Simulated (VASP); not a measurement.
# CaF2 (Fluorite) with PBE + D3(BJ): from relaxation to properties, part 8 of 8

How well does PBE + D3(BJ) reproduce what experiment finds for CaF2 (Fluorite)? The cell is relaxed first, and properties follow on it. The start is a cell from a database of measured crystal structures.

VASP 6.6.1, plane waves and PAW; the level of theory is named at each step.

So far, least gap on mesh and path (eV): step 4 (band structure (PBE + D3(BJ)), PBE with D3(BJ)) 7.24; step 10 (band structure (HSE06)) 9.32; step 11 (band structure (TB-mBJ)) 10.2.

## 12. Bands along the symmetry lines (PBE + D3(BJ)), changed input (continued)

Level of this step: PBE with D3(BJ); plane waves and PAW (Ca_sv, F) (VASP).

OUTCAR, selected parts (step 12):

```text
   k-points           NKPTS =     29   k-points in BZ     NKDIM =     29   number of bands    NBANDS=     24

   NELECT =      24.0000    total number of electrons

 E-fermi :  -0.9915

 k-point     1 :       0.0000    0.0000    0.0000
  band No.  band energies     occupation
    ...
      8      -3.0922      2.00000
      9      -3.0922      2.00000
     10      -1.2582      2.00000
     11      -1.2581      2.00000
     12      -1.2581      2.00000
     13       6.2363      0.00000
     14       8.1355      0.00000
     15       8.1355      0.00000
     16      10.1717      0.00000
     17      10.1717      0.00000
    ...

 Edisp (eV)   -0.46654

  Total       0.02746     0.02746     0.02746    -0.00000    -0.00000     0.00000
  in kB       1.07284     1.07284     1.07284    -0.00000    -0.00000     0.00000
  external pressure =        1.07 kB  Pullay stress =        0.00 kB

 POSITION                                       TOTAL-FORCE (eV/Angst)
 -----------------------------------------------------------------------------------
      0.00000      0.00000      0.00000         0.000000      0.000000      0.000000
      1.36848      1.36848      1.36848        -0.000000     -0.000000      0.000000
      4.10545      4.10545      4.10545         0.000000      0.000000     -0.000000
 -----------------------------------------------------------------------------------
    total drift:                                0.000000     -0.000000      0.000000

  FREE ENERGIE OF THE ION-ELECTRON SYSTEM (eV)
  ---------------------------------------------------
  free  energy   TOTEN  =       -17.7996560968 eV

  energy  without entropy=      -17.7996560968  energy(sigma->0) =      -17.79965610

[... 13 parts as in an earlier step ...]

[... 3 further parts left out ...]
```

This step gave:

```yaml
scf_cycles: 13
bands: 24
free_energy_toten: -17.80 eV
fermi_energy: -0.9915 eV
pressure: 0.1073 GPa
least_gap_on_mesh_and_path: 7.239 eV
least_direct_gap_on_mesh_and_path: 7.494 eV
valence_top_at_k: 0.5, 0, 0.5
conduction_bottom_at_k: 0, 0, 0
least_direct_gap_at_k: 0, 0, 0
```

Electronic bands along the path, in eV, zero at the valence-band top; v1 is the highest filled band, c1 the lowest empty one:

```
          point     v4     v3     v2     v1    c1    c2     c3     c4
              Γ  -2.09  -0.26  -0.26  -0.26  7.24  9.14   9.14  11.17
0.53 of the way  -1.73  -1.02  -0.26  -0.26  8.56  9.61   9.63  10.36
              X  -1.64  -0.36  -0.36   0.00  8.10  9.48  10.04  10.82
0.53 of the way  -1.44  -0.59  -0.32  -0.04  8.26  9.59   9.88  10.38
              W  -1.04  -1.04  -0.28  -0.09  8.42  9.71   9.89   9.89
0.47 of the way  -1.27  -0.81  -0.32  -0.10  8.39  9.72   9.75  10.13
              K  -1.49  -0.64  -0.44  -0.10  8.35  9.67   9.77  10.29
0.53 of the way  -1.42  -1.10  -0.74  -0.23  8.69  9.22   9.44  10.57
              Γ  -2.09  -0.26  -0.26  -0.26  7.24  9.14   9.14  11.17
0.53 of the way  -1.62  -0.86  -0.53  -0.53  8.67  9.26   9.26  10.77
              L  -1.28  -1.23  -0.83  -0.83  9.35  9.35   9.70  10.70
0.47 of the way  -1.45  -0.82  -0.75  -0.47  8.82  9.48   9.78  10.38
              U  -1.49  -0.64  -0.44  -0.10  8.35  9.67   9.77  10.29
0.53 of the way  -1.27  -0.81  -0.32  -0.10  8.39  9.72   9.75  10.13
              W  -1.04  -1.04  -0.28  -0.09  8.42  9.71   9.89   9.89
0.47 of the way  -1.24  -0.97  -0.45  -0.40  8.66  9.54   9.82  10.23
              L  -1.28  -1.23  -0.83  -0.83  9.35  9.35   9.70  10.70
0.47 of the way  -1.45  -0.82  -0.75  -0.47  8.82  9.48   9.78  10.38
              K  -1.49  -0.64  -0.44  -0.10  8.35  9.67   9.77  10.29
      jump to U  -1.49  -0.64  -0.44  -0.10  8.35  9.67   9.77  10.29
0.47 of the way  -1.60  -0.44  -0.38  -0.03  8.18  9.53   9.96  10.58
              X  -1.64  -0.36  -0.36   0.00  8.10  9.48  10.04  10.82
```

Of the projections kept (Ca, F), the largest for each band there; the rest of the weight can lie on other orbitals:

```
point      v4      v3      v2      v1       c1       c2       c3       c4
    Γ  F 0.92  F 0.99  F 0.99  F 0.99  Ca 0.55  Ca 1.00  Ca 1.00  Ca 0.85
    X  F 0.95  F 0.97  F 0.97  F 1.00  Ca 0.81  Ca 0.95  Ca 1.00  Ca 0.95
    W  F 0.96  F 0.96  F 0.96  F 1.00  Ca 0.80  Ca 0.97  Ca 0.95  Ca 0.95
    K  F 0.95  F 0.96  F 0.97  F 0.99  Ca 0.82  Ca 0.94  Ca 0.97  Ca 0.95
    Γ  F 0.92  F 0.99  F 0.99  F 0.99  Ca 0.55  Ca 1.00  Ca 1.00  Ca 0.85
    L  F 0.97  F 0.97  F 0.97  F 0.97  Ca 0.96  Ca 0.96  Ca 0.92   F 0.77
```

Against the sound run “Band structure (PBE + D3(BJ))”, the energy at zero smearing moves by -0.0 meV an atom, the pressure by -0.00 GPa and the gap by +0.00 eV.

## 13. Summary of results

| Quantity | Value |
| --- | --- |
| relaxed volume | 13.67 Å³/atom |
| relaxed conventional cell a, b, c | 5.474, 5.474, 5.474 Å |
| space group after relaxing, within 0.02 Å | Fm-3m (No. 225) |
| band gap | 7.24 eV, indirect (least direct gap of that run 7.49 eV) |
| gap among the points of the DOS mesh alone, an upper bound | 7.24 eV |
| highest zone-centre mode | 318 cm⁻¹ |
| static dielectric constant from modes and Born charges, mean | 7.84 |
| LO mode by the Lyddane-Sachs-Teller relation | 461 cm⁻¹ |
| electronic dielectric constant, mean | 2.27 |
| strongest peak of ε2, mean over directions | 10.3 eV |
| ε1 at zero frequency, no local fields, mean | 2.30 |
| band gap (HSE06) | 9.32 eV, indirect (least direct gap of that run 9.59 eV) |
| band gap (TB-mBJ) | 10.2 eV, direct |

**Reading.** With PBE + D3(BJ), CaF2 (Fluorite) relaxes to 13.67 Å³/atom in space group Fm-3m (held by the symmetry of the run) and has an indirect gap of 7.24 eV (9.32 eV with HSE06). Against the listed cell the volume lies +0.7 %. Dielectric tensor and Born charges (PBE + D3(BJ)): Mean Born effective charge: Ca1 2.36, F2 -1.18 e. Band structure (HSE06): On this path the gap is indirect, 9.32 eV, with the valence top at X and the conduction bottom at Γ. The least direct gap is 9.59 eV. Band structure (TB-mBJ): The path shows a direct gap of 10.22 eV (valence top at X, conduction bottom at X). Bands along the symmetry lines (PBE + D3(BJ)), changed input: On this path the gap is indirect, 7.24 eV, with the valence top at X and the conduction bottom at Γ. The least direct gap is 7.49 eV. The other levels ran on the cell relaxed with PBE + D3(BJ), and without spin-orbit coupling unless named. Semilocal functionals usually underestimate gaps. Modes at Γ alone can't show that the crystal is stable at other wave vectors, and the LO-TO splitting is not included. No search among competing phases was made, and a listed structure need not be the one stable at ambient conditions. All values are for a static lattice at zero temperature.

Comparison with the measured values:

```
                                       quantity  measured  PBE with D3(BJ)
static dielectric constant (mean of the tensor)     6.483   7.84 (+21.0 %)
```

Measured values from arxiv:1209.0110 (2012).

Verdict: The static dielectric constant is off by +21.0 %: fair agreement. The grades are ours: good and fair within 10 and 25 % for the static dielectric constant. Zero-point motion and thermal expansion (measured at up to 15 K) are not in the computed static dielectric constant.

Wall times in the study that this comes from, which may hold more runs than are used here (VASP, CaF2, 3 atoms, cutoff 520 eV), all on 2 MPI ranks of Intel Xeon 6975P-C (Granite Rapids), shared host:

| run | level | k-mesh | runs | wall time |
| --- | --- | --- | --- | --- |
| cell relaxation | PBE+D3(BJ) | 8×8×8 | 1 | 12 s |
| SCF | PBE+D3(BJ) | 8×8×8 | 1 | 6 s |
| SCF and bands | PBE+D3(BJ) | 8×8×8 | 2 | 26 s each |
| SCF and DOS | PBE+D3(BJ) | 12×12×12 | 1 | 15 s |
| finite displacements | PBE+D3(BJ) | 8×8×8 | 1 | 38 s |
| dielectric response | PBE+D3(BJ) | 10×10×10 | 1 | 3.3 min |
| SCF and optical response | PBE+D3(BJ) | 12×12×12 | 1 | 23 s |
| SCF | PBE | 4×4×4 | 1 | 2.4 s |
| SCF and bands | HSE06 | 4×4×4 | 1 | 4.4 min |
| SCF and bands | TB-mBJ | 8×8×8 | 1 | 61 s |

[Lines on the potential files, build, host, timing and source positions are cut from VASP's logs without a mark.]

[Logs are printed without paths, hosts, clocks, repeated set-up lines and the standing remarks that a program may print on its own settings, such as how far it seeks lower states.]

[Hosts, paths, dates, database ids (printed as entryN), source tags and the programs' standing remarks are cut or masked in the printed files.]

[A measured line is paired with the nearest computed mode of its activity, which favours agreement.]

[In band tables of VASP the shares of atoms and orbitals are scaled to a sum of 1 inside the atoms' spheres.]
